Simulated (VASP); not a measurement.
# CdAu (P-6m2) in VASP: further runs, part 2 of 2

VASP 6.6.1. The steps go on from the part before.

## (3) Single point, PBEsol

File INCAR:

```
PREC = Accurate
ENCUT = 520
EDIFF = 1E-6
ISMEAR = 0
SIGMA = 0.15
LREAL = F
LASPH = T
NELM = 60
ALGO = Fast
ISIF = 2
LWAVE = F
LCHARG = F
GGA = PS
NBANDS = 18
```

File KPOINTS:

```
Automatic mesh
0
Gamma
  18 18 10
```

File POSCAR:

```
CdAu
1.0
    3.1803000000      0.0000000000      0.0000000000
   -1.5901500000      2.7542205917      0.0000000000
    0.0000000000      0.0000000000      4.3561000000
Cd Au
1 1
Direct
    0.0000000000      0.0000000000      0.0000000000
    0.3333333333      0.6666666667      0.5000000000
```

Potentials or basis: VASP PAW PBE potentials, release 64 (Cd, Au).

Command:

```
> cat potpaw_PBE.64/Cd/POTCAR potpaw_PBE.64/Au/POTCAR > POTCAR
> mpirun -np 1 vasp_std > vasp.out
```

OUTCAR:

```text
PREC = Accurate
   ENCUT = 520
   EDIFF = 1E-6
   ISMEAR = 0
   LREAL = F
   LASPH = T
   NELM = 60
   ISIF = 2
   GGA = PS

 ion  position               nearest neighbor table
   1  0.000  0.000  0.000-   2 2.85   2 2.85   2 2.85   2 2.85   2 2.85   2 2.85
   2  0.333  0.667  0.500-   1 2.85   1 2.85   1 2.85   1 2.85   1 2.85   1 2.85

  LATTYP: Found a hexagonal cell.
 ALAT       =     3.1803000000
 C/A-ratio  =     1.3697135490

  Lattice vectors:

 A1 = (   3.1803000000,   0.0000000000,   0.0000000000)
 A2 = (  -1.5901500000,   2.7542205917,   0.0000000000)
 A3 = (   0.0000000000,   0.0000000000,   4.3561000000)

Analysis of symmetry for initial positions (statically):
=====================================================================
 Subroutine PRICEL returns:
 Original cell was already a primitive cell.

 Routine SETGRP: Setting up the symmetry group for a
 hexagonal supercell.

 Subroutine GETGRP returns: Found 12 space group operations
 (whereof 12 operations were pure point group operations)
 out of a pool of 24 trial point group operations.

The static configuration has the point symmetry D_3h.

Analysis of symmetry for dynamics (positions and initial velocities):
=====================================================================
 Subroutine PRICEL returns:
 Original cell was already a primitive cell.

 Routine SETGRP: Setting up the symmetry group for a
 hexagonal supercell.

 Subroutine GETGRP returns: Found 12 space group operations
 (whereof 12 operations were pure point group operations)
 out of a pool of 24 trial point group operations.

The dynamic configuration has the point symmetry D_3h.

 Subroutine INISYM returns: Found 12 space group operations
 (whereof 12 operations are pure point group operations),
 and found     1 'primitive' translations

----------------------------------------------------------------------------------------

                                     Primitive cell

  volume of cell :      38.1562

  direct lattice vectors                    reciprocal lattice vectors
     3.180300000  0.000000000  0.000000000     0.314435745  0.181539562  0.000000000
    -1.590150000  2.754220592  0.000000000     0.000000000  0.363079124  0.000000000
     0.000000000  0.000000000  4.356100000     0.000000000  0.000000000  0.229563141

  length of vectors
     3.180300000  3.180300000  4.356100000     0.363079124  0.363079124  0.229563141

  position of ions in fractional coordinates (direct lattice)
     0.000000000  0.000000000  0.000000000
     0.333333333  0.666666667  0.500000000

  ion indices of the primitive-cell ions
   primitive index   ion index
                 1           1
                 2           2

----------------------------------------------------------------------------------------

 KPOINTS: Automatic mesh

Automatic generation of k-mesh.
 Grid dimensions read from file:
 generate k-points for:   18   18   10

 Generating k-lattice:

  Cartesian coordinates                     Fractional coordinates (reciprocal lattice)
     0.017468653  0.010085531  0.000000000     0.055555556  0.000000000  0.000000000
     0.000000000  0.020171062  0.000000000     0.000000000  0.055555556  0.000000000
     0.000000000  0.000000000  0.022956314     0.000000000  0.000000000  0.100000000

  Length of vectors
     0.020171062  0.020171062  0.022956314

  Shift w.r.t. Gamma in fractional coordinates (k-lattice)
     0.000000000  0.000000000  0.000000000

 Subroutine IBZKPT returns following result:
 ===========================================

 Found    222 irreducible k-points:

 Following reciprocal coordinates:
            Coordinates               Weight
  0.000000  0.000000  0.000000      1.000000
  0.055556  0.000000  0.000000      6.000000
  0.111111  0.000000  0.000000      6.000000
  0.166667  0.000000  0.000000      6.000000
  0.222222  0.000000  0.000000      6.000000
  0.277778  0.000000  0.000000      6.000000
[... 16 lines left out ...]
  0.333333  0.111111  0.000000     12.000000
  0.388889  0.111111  0.000000     12.000000
 [... further k-points ...]
   k-points           NKPTS =    222   k-points in BZ     NKDIM =    222   number of bands    NBANDS=     18
   number of dos      NEDOS =    301   number of ions     NIONS =      2
   total plane-waves  NPLWV =  18432
   dimension x,y,z NGX =    24 NGY =   24 NGZ =   32
   dimension x,y,z NGXF=    48 NGYF=   48 NGZF=   64
   ions per type =               1   1
   NGX,Y,Z   is equivalent  to a cutoff of  12.55, 12.55, 12.21 a.u.
   NGXF,Y,Z  is equivalent  to a cutoff of  25.09, 25.09, 24.42 a.u.
 SYSTEM =  unknown system
   PREC   = accura    normal or accurate (medium, high low for compatibility)
   ISTART =      0    job   : 0-new  1-cont  2-samecut
   ICHARG =      2    charge: 1-file 2-atom 10-const
   ISPIN  =      1    spin polarized calculation?
   LNONCOLLINEAR =      F non collinear calculations
   LSORBIT =      F    spin-orbit coupling
   LASPH  =      T    aspherical Exc in radial PAW
   ENCUT  =  520.0 eV  38.22 Ry    6.18 a.u.   5.91  5.91  8.10*2*pi/ulx,y,z
   NELM   =     60;   NELMIN=  2; NELMDL= -5     # of ELM steps
   EDIFF  = 0.1E-05   stopping-criterion for ELM
   LREAL  =      F    real-space projection
   EDIFFG = 0.1E-04   stopping-criterion for IOM
   NSW    =      0    number of steps for IOM
   IBRION =     -1    ionic relax: 0-MD 1-quasi-New 2-CG
   NFREE  =      0    steps in history (QN), initial steepest desc. (CG)
   ISIF   =      2    stress and relaxation
   ISYM   =      2    0-nonsym 1-usesym 2-fastsym
   POTIM  = 0.5000    time-step for ionic-motion
   TEBEG  =    0.0;   TEEND  =   0.0 temperature during run
   PSTRESS=    0.0 pullay stress
   NELECT =      23.0000    total number of electrons
   NUPDOWN=      -1.0000    fix difference up-down
   EMIN   =  10.00;   EMAX   =-10.00  energy-range for DOS
   EFERMI =   0.00;   METHOD = LEGACY
   ISMEAR =     0;   SIGMA  =   0.15  broadening in eV -4-tet -1-fermi 0-gaus
   EFERMI_NEDOS =   21; number of points for ismear=-14 and -15
   IALGO  =     68    algorithm
   IMIX   =      4    mixing-type and parameters
     AMIX     =   0.40;   BMIX     =  1.00
     AMIX_MAG =   1.60;   BMIX_MAG =  1.00
  volume/ion in A,a.u.               =      19.08       128.75
  Fermi-wavevector in a.u.,A,eV,Ry     =   1.382916  2.613333 26.020564  1.912457
  Thomas-Fermi vector in A             =   2.507563
   LORBIT       =      0    0 simple, 1 ext, 2 COOP (PROOUT), +10 PAW based schemes
   GGA     = PS    functional components
   LHFCALC =     F    Hartree Fock is set to
   AEXX    =    0.0000 exact exchange contribution
   IVDW    =     0    specifies the selected vdW correction
   LEPSILON=     F    determine dielectric tensor
   LRPA    =     F    only Hartree local field effects (RPA)
 non-spin polarized calculation
 RMM-DIIS sequential band-by-band and
 Gauss-broadening in eV      SIGMA  =   0.15
  energy-cutoff  :      520.00
  volume of cell :       38.16
 maximum number of plane-waves:      1042
 NGX is ok and might be reduce to    24
   NGX = 11   NGY = 11   NGZ = 17

 number of electron      22.9999992 magnetization

 Free energy of the ion-electron system (eV)
  ---------------------------------------------------
  ext. energy  EPLUGINS =         0.00000000
  ---------------------------------------------------
  free energy    TOTEN  =        -5.32113573 eV

  energy without entropy =       -5.31375792  energy(sigma->0) =       -5.31744682

 E-fermi :   5.5524     XC(G=0): -12.0358

 val. band max:        5.5454338206   @ k =   0.3889   0.1111   0.1000
 cond. band min:       5.5564962336   @ k =   0.3333   0.2778   0.4000
 fundamental gap:      0.0110624130
 Fermi energy:         5.5524209936

 k-point     1 :       0.0000    0.0000    0.0000
  band No.  band energies     occupation
      1      -3.7804      2.00000
      2      -3.6658      2.00000
      3      -3.2370      2.00000
      4      -3.2370      2.00000
      5      -2.9155      2.00000
      6      -2.9155      2.00000
[... 10 lines left out ...]
     17      20.9769      0.00000
     18      20.9794      0.00000
[... 463 lines left out ...]
 k-point    24 :       0.3889    0.1111    0.0000
  band No.  band energies     occupation
      1      -3.7362      2.00000
      2      -3.4980      2.00000
      3      -3.1660      2.00000
      4      -3.1629      2.00000
      5      -2.6622      2.00000
      6      -0.0193      2.00000
[... 10 lines left out ...]
     17      15.7455      0.00000
     18      18.9221      0.00000

 [... further k-points ...]

------------------------ aborting loop because EDIFF is reached ----------------------------------------

  FORCE on cell =-STRESS in cart. coord.  units (eV):
  Direction    XX          YY          ZZ          XY          YZ          ZX
  --------------------------------------------------------------------------------------
  -------------------------------------------------------------------------------------
  Total       -0.6017031     -0.6017031      0.1001173      0.0000000     -0.0000000      0.0000000
  in kB      -25.2655174    -25.2655174      4.2039259      0.0000000     -0.0000000      0.0000000
  external PRESSURE =     -15.4423696 kB  Pullay stress =       0.0000000 kB

 VOLUME and BASIS-vectors are now :
 -----------------------------------------------------------------------------
  energy-cutoff  :      520.00
  volume of cell :       38.16
      direct lattice vectors                 reciprocal lattice vectors
     3.180300000  0.000000000  0.000000000     0.314435745  0.181539562  0.000000000
    -1.590150000  2.754220592  0.000000000     0.000000000  0.363079124  0.000000000
     0.000000000  0.000000000  4.356100000     0.000000000  0.000000000  0.229563141

 POSITION                                       TOTAL-FORCE (eV/Angst)
 -----------------------------------------------------------------------------------
      0.00000      0.00000      0.00000        -0.000000      0.000000      0.000000
     -0.00000      1.83615      2.17805         0.000000     -0.000000      0.000000
 -----------------------------------------------------------------------------------
    total drift:                               -0.000000      0.000000     -0.000000

  FREE ENERGIE OF THE ION-ELECTRON SYSTEM (eV)
  ---------------------------------------------------
  free  energy   TOTEN  =        -5.3211357267 eV

  energy  without entropy=       -5.3137579202  energy(sigma->0) =       -5.31744682
```

stdout:

```text
POSCAR found type information on POSCAR CdAu
 POSCAR found :  2 types and       2 ions
 scaLAPACK will be used
 -----------------------------------------------------------------------------
|                                                                             |
|                                                                             |
|     You enforced a specific xc type in the INCAR file but a different       |
|     I HOPE YOU KNOW WHAT YOU ARE DOING!                                     |
|                                                                             |
 -----------------------------------------------------------------------------

 LDA part: xc-table for (Slater+PW92), standard interpolation
 POSCAR, INCAR and KPOINTS ok, starting setup
 FFT: planning ... GRIDC
 FFT: planning ... GRID_SOFT
 FFT: planning ... GRID
 WAVECAR not read
 entering main loop
```

Run time: 59 s. Hardware: 1 thread of AMD EPYC 9R45 (Zen 5), shared host; peak memory 0.25 GiB.

What came out:

- Free energy: -5.3211 eV
- Pressure: -1.5 GPa
- Band gap on the k mesh: zero (an odd number of electrons rules out a gap without spin polarisation)

Stress tensor (GPa, compression positive):
```
-2.53  0.00  0.00
 0.00 -2.53  0.00
 0.00  0.00  0.42
```

Caveat: the PAW data sets were made with another functional, which shifts forces and pressure a little; spin-orbit coupling is left out, which moves the levels of the heavy elements.

## (4) Single point, PBEsol

This run uses another cell than the first one, of 19.25 Å³/atom.

File INCAR:

```
PREC = Accurate
ENCUT = 520
EDIFF = 1E-6
ISMEAR = 0
SIGMA = 0.15
LREAL = False
LASPH = True
NELM = 80
ALGO = Fast
ISIF = 2
LWAVE = False
LCHARG = False
GGA = PS
NBANDS = 18
```

KPOINTS is that of step 3.

File POSCAR:

```
CdAu
1.0
    3.0288123484      0.0000000000      0.0000000000
   -1.5144061742      2.6230284370      0.0000000000
    0.0000000000      0.0000000000      4.8470000000
Cd Au
1 1
Direct
    0.0000000000      0.0000000000      0.0000000000
    0.3333333333      0.6666666667      0.5000000000
```

Command:

```
> cat potpaw_PBE.64/Cd/POTCAR potpaw_PBE.64/Au/POTCAR > POTCAR
> mpirun -np 1 vasp_std > vasp.out
```

Wall time 72 s (1 thread of AMD EPYC 9R45 (Zen 5), shared host); peak memory 0.25 GiB.

It converged, with:

- Free energy: -5.3060 eV
- Pressure: -5.5 GPa
- Band gap on the k mesh: zero (an odd number of electrons rules out a gap without spin polarisation)

Stress tensor (GPa, compression positive):
```
-4.42  0.00  0.00
 0.00 -4.42  0.00
 0.00  0.00 -7.74
```

Levels at points of the mesh, in eV from the Fermi level:
```
           k point  band 10  band 11  band 12  band 13  band 14  band 15
(0.00, 0.00, 0.00)    -3.17    -3.17    -1.59     0.98    13.81    14.69
(0.50, 0.00, 0.00)    -2.25    -1.92    -0.17     4.51     5.05     5.79
(0.00, 0.00, 0.50)    -4.16    -3.19    -3.19     8.55     9.42    13.99
(0.50, 0.00, 0.50)    -2.25    -1.36    -0.29     1.73     1.80    10.52
```

Caveat: the cell stands under tension; the PAW data sets were made with another functional, which shifts forces and pressure a little; spin-orbit coupling is left out, which moves the levels of the heavy elements.

## (5) Single point, PBEsol

This run uses another cell than the first one, of 19.40 Å³/atom.

File INCAR:

```
  ALGO = Fast
  EDIFF = 1E-7
  ENCUT = 520
  GGA = PS
  ISIF = 2
  ISMEAR = 0
  LASPH = True
  LCHARG = False
  LREAL = False
  LWAVE = False
  NBANDS = 18
  NELM = 100
  PREC = Accurate
  SIGMA = 0.15
```

File KPOINTS:

```
k-points
0
Gamma
  18 18 10
```

File POSCAR:

```
CdAu
1.0
    3.0793000000      0.0000000000      0.0000000000
   -1.5396500000      2.6667520259      0.0000000000
    0.0000000000      0.0000000000      4.7242000000
Cd Au
1 1
Direct
    0.0000000000      0.0000000000      0.0000000000
    0.3333333333      0.6666666667      0.5000000000
```

Command:

```
> cat potpaw_PBE.64/Cd/POTCAR potpaw_PBE.64/Au/POTCAR > POTCAR
> mpirun -np 1 vasp_std > vasp.out
```

Wall time 83 s (1 thread of AMD EPYC 9R45 (Zen 5), shared host); peak memory 0.25 GiB.

Results (log left out):

- Free energy: -5.3136 eV
- Pressure: -5.6 GPa
- Band gap on the k mesh: zero (an odd number of electrons rules out a gap without spin polarisation)

Stress tensor (GPa, compression positive):
```
-5.05  0.00  0.00
 0.00 -5.05  0.00
 0.00  0.00 -6.85
```

Levels at points of the mesh, in eV from the Fermi level:
```csv
k point,band 10,band 11,band 12,band 13,band 14,band 15
"(0.00, 0.00, 0.00)",-3.20,-3.20,-1.23,1.54,13.52,14.02
"(0.50, 0.00, 0.00)",-2.34,-2.03,-0.30,4.86,5.24,6.09
"(0.00, 0.00, 0.50)",-4.07,-3.23,-3.23,9.44,10.34,13.71
"(0.50, 0.00, 0.50)",-2.33,-1.32,-0.29,1.61,1.82,10.30
```

Caveat: the cell stands under tension; the PAW data sets were made with another functional, which shifts forces and pressure a little; spin-orbit coupling is left out, which moves the levels of the heavy elements.

## (6) Overview

| cell | further INCAR settings | gap on the mesh (eV) | pressure (GPa) |
| --- | --- | --- | --- |
| a = 2.978, b = 2.978, c = 4.970 Å, angles 90.0, 90.0, 120.0°, 2 atoms | ALGO = Fast; EDIFF = 1e-06; NBANDS = 18 | none | -4.8 |
| a = 3.180, b = 3.180, c = 4.356 Å, angles 90.0, 90.0, 120.0°, 2 atoms | ALGO = Fast; EDIFF = 1e-06; NBANDS = 18 | none | -1.5 |
| a = 3.029, b = 3.029, c = 4.847 Å, angles 90.0, 90.0, 120.0°, 2 atoms | ALGO = Fast; EDIFF = 1e-06; NBANDS = 18 | none | -5.5 |
| a = 3.079, b = 3.079, c = 4.724 Å, angles 90.0, 90.0, 120.0°, 2 atoms | ALGO = Fast; EDIFF = 1e-07; NBANDS = 18 | none | -5.6 |

Alike in all rows: task single point; level PBEsol; potentials or basis VASP PAW PBE potentials, release 64 (Cd, Au); no spin polarisation; k mesh 18 × 18 × 10; cutoff (eV) 520; smearing gaussian 0.15 eV.

Caveats: the PAW data sets were made with another functional, which shifts forces and pressure a little; spin-orbit coupling is left out, which moves the levels of the heavy elements; the cell stands under tension (at least some runs).

Total energies depend on the potentials used, so only differences within one code and one set of settings carry meaning.
